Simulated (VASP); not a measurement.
# Na3Ga (P1) in VASP: single point with PBEsol

Aim: the single point of Na3Ga with PBEsol.

Program: VASP 6.6.1. These are calculated values, not measurements. Logs are shortened: lines on timing, memory, paths and dates and some standing lists are left out, and cuts for length are marked.

### 1 The cell of the first run

The typed cell holds 4 atoms: a = 4.832 Å, b = 4.832 Å, c = 4.832 Å, α = 90.00°, β = 90.00°, γ = 90.00°.

### 2 Single point, PBEsol

INCAR

```
SYSTEM = Na3Ga
PREC = Accurate
ENCUT = 500
EDIFF = 1E-6
ISMEAR = -1
SIGMA = 0.15
LREAL = .False.
LASPH = .True.
NELM = 120
ALGO = Normal
ISIF = 2
LWAVE = .False.
LCHARG = .True.
GGA = PS
LELF = .True.
LVHAR = .True.
NBANDS = 25
GGA_COMPAT = .False.
```

KPOINTS

```
regular mesh
0
Gamma
  3 3 3
  0 0 0
```

POSCAR

```
Na3Ga
1.0
    4.8319300000      0.0000000000      0.0000000000
    0.0000000000      4.8319300000      0.0000000000
    0.0000000000      0.0000000000      4.8319300000
Na Ga
3 1
Direct
    0.4871800000      0.9921300000      0.5029400000
    0.0155800000      0.4979400000      0.5122100000
    0.5085100000      0.5095300000      0.0144600000
    0.9823586938      0.0022800000      0.0076100000
```

Potentials or basis: VASP PAW PBE potentials, release 64 (Na_pv, Ga_d).

Command:

```bash
> cat potpaw_PBE.64/Na_pv/POTCAR potpaw_PBE.64/Ga_d/POTCAR > POTCAR
> mpirun -np 1 vasp_std > vasp.out
```

OUTCAR:

```text
SYSTEM = Na3Ga
   PREC = Accurate
   ENCUT = 500
   EDIFF = 1E-6
   ISMEAR = -1
   LREAL = .False.
   LASPH = .True.
   NELM = 120
   ISIF = 2
   GGA = PS

 ion  position               nearest neighbor table
   1  0.487  0.992  0.503-
   2  0.016  0.498  0.512-
   3  0.509  0.510  0.014-
   4  0.982  0.002  0.008-

  LATTYP: Found a simple cubic cell.
 ALAT       =     4.8319300000

  Lattice vectors:

 A1 = (   4.8319300000,   0.0000000000,   0.0000000000)
 A2 = (   0.0000000000,   4.8319300000,   0.0000000000)
 A3 = (   0.0000000000,   0.0000000000,   4.8319300000)

Analysis of symmetry for initial positions (statically):
=====================================================================
 Subroutine PRICEL returns:
 Original cell was already a primitive cell.

 Routine SETGRP: Setting up the symmetry group for a
 simple cubic supercell.

 Subroutine GETGRP returns: Found  1 space group operations
 (whereof  1 operations were pure point group operations)
 out of a pool of 48 trial point group operations.

The static configuration has the point symmetry C_1 .

Analysis of symmetry for dynamics (positions and initial velocities):
=====================================================================
 Subroutine PRICEL returns:
 Original cell was already a primitive cell.

 Routine SETGRP: Setting up the symmetry group for a
 simple cubic supercell.

 Subroutine GETGRP returns: Found  1 space group operations
 (whereof  1 operations were pure point group operations)
 out of a pool of 48 trial point group operations.

The dynamic configuration has the point symmetry C_1 .

 Subroutine INISYM returns: Found  1 space group operations
 (whereof  1 operations are pure point group operations),
 and found     1 'primitive' translations

----------------------------------------------------------------------------------------

                                     Primitive cell

  volume of cell :     112.8137

  direct lattice vectors                    reciprocal lattice vectors
     4.831930000  0.000000000  0.000000000     0.206956641  0.000000000  0.000000000
     0.000000000  4.831930000  0.000000000     0.000000000  0.206956641  0.000000000
     0.000000000  0.000000000  4.831930000     0.000000000  0.000000000  0.206956641

  length of vectors
     4.831930000  4.831930000  4.831930000     0.206956641  0.206956641  0.206956641

  position of ions in fractional coordinates (direct lattice)
     0.487180000  0.992130000  0.502940000
     0.015580000  0.497940000  0.512210000
     0.508510000  0.509530000  0.014460000
     0.982358694  0.002280000  0.007610000

  ion indices of the primitive-cell ions
   primitive index   ion index
                 1           1
                 2           2
                 3           3
                 4           4

----------------------------------------------------------------------------------------

 KPOINTS: regular mesh

Automatic generation of k-mesh.
 Grid dimensions read from file:
 generate k-points for:    3    3    3

 Generating k-lattice:

  Cartesian coordinates                     Fractional coordinates (reciprocal lattice)
     0.068985547  0.000000000  0.000000000     0.333333333  0.000000000  0.000000000
     0.000000000  0.068985547  0.000000000     0.000000000  0.333333333  0.000000000
     0.000000000  0.000000000  0.068985547     0.000000000  0.000000000  0.333333333

  Length of vectors
     0.068985547  0.068985547  0.068985547

  Shift w.r.t. Gamma in fractional coordinates (k-lattice)
     0.000000000  0.000000000  0.000000000

 Subroutine IBZKPT returns following result:
 ===========================================

 Found     14 irreducible k-points:

 Following reciprocal coordinates:
            Coordinates               Weight
  0.000000  0.000000  0.000000      1.000000
  0.333333  0.000000  0.000000      2.000000
  0.000000  0.333333  0.000000      2.000000
  0.000000  0.000000  0.333333      2.000000
  0.333333  0.333333  0.000000      2.000000
  0.000000  0.333333  0.333333      2.000000
  0.333333  0.000000  0.333333      2.000000
 -0.333333  0.333333  0.000000      2.000000
 -0.333333  0.000000  0.333333      2.000000
  0.000000 -0.333333  0.333333      2.000000
  0.333333  0.333333  0.333333      2.000000
 -0.333333  0.333333  0.333333      2.000000
 -0.333333 -0.333333  0.333333      2.000000
  0.333333 -0.333333  0.333333      2.000000
   k-points           NKPTS =     14   k-points in BZ     NKDIM =     14   number of bands    NBANDS=     25
   number of dos      NEDOS =    301   number of ions     NIONS =      4
   total plane-waves  NPLWV =  46656
   dimension x,y,z NGX =    36 NGY =   36 NGZ =   36
   dimension x,y,z NGXF=    72 NGYF=   72 NGZF=   72
   ions per type =               3   1
   NGX,Y,Z   is equivalent  to a cutoff of  12.39, 12.39, 12.39 a.u.
   NGXF,Y,Z  is equivalent  to a cutoff of  24.77, 24.77, 24.77 a.u.
 SYSTEM =  Na3Ga
   PREC   = accura    normal or accurate (medium, high low for compatibility)
   ISTART =      0    job   : 0-new  1-cont  2-samecut
   ICHARG =      2    charge: 1-file 2-atom 10-const
   ISPIN  =      1    spin polarized calculation?
   LNONCOLLINEAR =      F non collinear calculations
   LSORBIT =      F    spin-orbit coupling
   LASPH  =      T    aspherical Exc in radial PAW
   ENCUT  =  500.0 eV  36.75 Ry    6.06 a.u.   8.81  8.81  8.81*2*pi/ulx,y,z
   NELM   =    120;   NELMIN=  2; NELMDL= -5     # of ELM steps
   EDIFF  = 0.1E-05   stopping-criterion for ELM
   LREAL  =      F    real-space projection
   EDIFFG = 0.1E-04   stopping-criterion for IOM
   NSW    =      0    number of steps for IOM
   IBRION =     -1    ionic relax: 0-MD 1-quasi-New 2-CG
   NFREE  =      0    steps in history (QN), initial steepest desc. (CG)
   ISIF   =      2    stress and relaxation
   ISYM   =      2    0-nonsym 1-usesym 2-fastsym
   POTIM  = 0.5000    time-step for ionic-motion
   TEBEG  =    0.0;   TEEND  =   0.0 temperature during run
   PSTRESS=    0.0 pullay stress
   NELECT =      34.0000    total number of electrons
   NUPDOWN=      -1.0000    fix difference up-down
   EMIN   =  10.00;   EMAX   =-10.00  energy-range for DOS
   EFERMI =   0.00;   METHOD = LEGACY
   ISMEAR =    -1;   SIGMA  =   0.15  broadening in eV -4-tet -1-fermi 0-gaus
   EFERMI_NEDOS =   21; number of points for ismear=-14 and -15
   IALGO  =     38    algorithm
   IMIX   =      4    mixing-type and parameters
     AMIX     =   0.40;   BMIX     =  1.00
     AMIX_MAG =   1.60;   BMIX_MAG =  1.00
  volume/ion in A,a.u.               =      28.20       190.33
  Fermi-wavevector in a.u.,A,eV,Ry     =   1.097608  2.074178 16.391521  1.204743
  Thomas-Fermi vector in A             =   2.233971
   LORBIT       =      0    0 simple, 1 ext, 2 COOP (PROOUT), +10 PAW based schemes
   GGA     = PS    functional components
   LHFCALC =     F    Hartree Fock is set to
   AEXX    =    0.0000 exact exchange contribution
   IVDW    =     0    specifies the selected vdW correction
   LEPSILON=     F    determine dielectric tensor
   LRPA    =     F    only Hartree local field effects (RPA)
 non-spin polarized calculation
  energy-cutoff  :      500.00
  volume of cell :      112.81
 maximum number of plane-waves:      2897
   NGX = 17   NGY = 17   NGZ = 17

 number of electron      33.9999984 magnetization

 Free energy of the ion-electron system (eV)
  ---------------------------------------------------
  ext. energy  EPLUGINS =         0.00000000
  ---------------------------------------------------
  free energy    TOTEN  =        -7.66918306 eV

  energy without entropy =       -7.62517628  energy(sigma->0) =       -7.64717967

 E-fermi :   1.1807     XC(G=0):  -7.7483

 val. band max:        1.0349778437   @ k =   0.0000   0.0000   0.0000
 cond. band min:       2.0201048511   @ k =   0.0000   0.0000   0.0000
 fundamental gap:      0.9851270073
 Fermi energy:         1.1807017705

 k-point     1 :       0.0000    0.0000    0.0000
  band No.  band energies     occupation
      1     -23.2073      2.00000
      2     -23.2060      2.00000
      3     -23.1998      2.00000
      4     -23.1259      2.00000
      5     -23.1255      2.00000
      6     -23.1233      2.00000
[... 17 lines left out ...]
     24       7.6652      0.00000
     25       8.1036      0.00000

 k-point     2 :       0.3333    0.0000    0.0000
  band No.  band energies     occupation
      1     -23.2024      2.00000
      2     -23.1987      2.00000
      3     -23.1947      2.00000
      4     -23.1319      2.00000
      5     -23.1300      2.00000
      6     -23.1289      2.00000
[... 17 lines left out ...]
     24       7.8072      0.00000
     25       8.2638      0.00000

 k-point     3 :       0.0000    0.3333    0.0000
  band No.  band energies     occupation
      1     -23.2067      2.00000
      2     -23.1963      2.00000
      3     -23.1924      2.00000
      4     -23.1362      2.00000
      5     -23.1290      2.00000
      6     -23.1254      2.00000
[... 17 lines left out ...]
     24       7.8060      0.00000
     25       8.2537      0.00000

 k-point     4 :       0.0000    0.0000    0.3333
  band No.  band energies     occupation
      1     -23.2040      2.00000
      2     -23.2019      2.00000
      3     -23.1897      2.00000
      4     -23.1337      2.00000
      5     -23.1276      2.00000
      6     -23.1254      2.00000
[... 17 lines left out ...]
     24       7.8066      0.00000
     25       8.2462      0.00000
[... 197 lines left out ...]
 k-point    12 :      -0.3333    0.3333    0.3333
  band No.  band energies     occupation
      1     -23.2335      2.00000
      2     -23.1765      2.00000
      3     -23.1701      2.00000
      4     -23.1519      2.00000
      5     -23.1482      2.00000
      6     -23.1455      2.00000
[... 17 lines left out ...]
     24       8.8042      0.00000
     25       8.8854      0.00000

 k-point    13 :      -0.3333   -0.3333    0.3333
  band No.  band energies     occupation
      1     -23.2336      2.00000
      2     -23.1761      2.00000
      3     -23.1703      2.00000
      4     -23.1518      2.00000
      5     -23.1477      2.00000
      6     -23.1461      2.00000
[... 17 lines left out ...]
     24       8.8284      0.00000
     25       8.8655      0.00000

 k-point    14 :       0.3333   -0.3333    0.3333
  band No.  band energies     occupation
      1     -23.2337      2.00000
      2     -23.1758      2.00000
      3     -23.1704      2.00000
      4     -23.1517      2.00000
      5     -23.1480      2.00000
      6     -23.1459      2.00000
[... 17 lines left out ...]
     24       8.8217      0.00000
     25       8.8685      0.00000

------------------------ aborting loop because EDIFF is reached ----------------------------------------

  FORCE on cell =-STRESS in cart. coord.  units (eV):
  Direction    XX          YY          ZZ          XY          YZ          ZX
  --------------------------------------------------------------------------------------
  -------------------------------------------------------------------------------------
  Total       -0.7564853     -0.7071602     -0.7661559      0.0225627      0.0073072     -0.0166257
  in kB      -10.7435840    -10.0430705    -10.8809258      0.3204344      0.1037764     -0.2361183
  external PRESSURE =     -10.5558601 kB  Pullay stress =       0.0000000 kB

 VOLUME and BASIS-vectors are now :
 -----------------------------------------------------------------------------
  energy-cutoff  :      500.00
  volume of cell :      112.81
      direct lattice vectors                 reciprocal lattice vectors
     4.831930000  0.000000000  0.000000000     0.206956641  0.000000000  0.000000000
     0.000000000  4.831930000  0.000000000     0.000000000  0.206956641  0.000000000
     0.000000000  0.000000000  4.831930000     0.000000000  0.000000000  0.206956641

 POSITION                                       TOTAL-FORCE (eV/Angst)
 -----------------------------------------------------------------------------------
      2.35402      4.79390      2.43017         0.077065      0.094064      0.044004
      0.07528      2.40601      2.47496        -0.158160     -0.021895      0.005625
      2.45708      2.46201      0.06987        -0.009940     -0.068887     -0.055695
      4.74669      0.01102      0.03677         0.091034     -0.003283      0.006066
 -----------------------------------------------------------------------------------
    total drift:                                0.001896     -0.002293      0.000552

  FREE ENERGIE OF THE ION-ELECTRON SYSTEM (eV)
  ---------------------------------------------------
  free  energy   TOTEN  =        -7.6691830583 eV

  energy  without entropy=       -7.6251762830  energy(sigma->0) =       -7.64717967
```

Run time: 17 s. Hardware: 1 thread of AMD EPYC 9R45 (Zen 5), shared host; peak memory 0.18 GiB.

What came out:

* Free energy: -7.6692 eV
* Pressure: -1.1 GPa
* Largest force: 0.160 eV/Å
* Band gap on the k mesh: zero (band 17 reaches 2.41 eV, above the bottom of band 18 at 0.73 eV)

Forces on the atoms (eV/Å):
```
Na   0.077  0.094  0.044
Na  -0.158 -0.022  0.006
Na  -0.010 -0.069 -0.056
Ga   0.091 -0.003  0.006
```

Caveat: the k points lie up to 0.43 Å⁻¹ apart; the PAW data sets were made with another functional, which shifts forces and pressure a little.
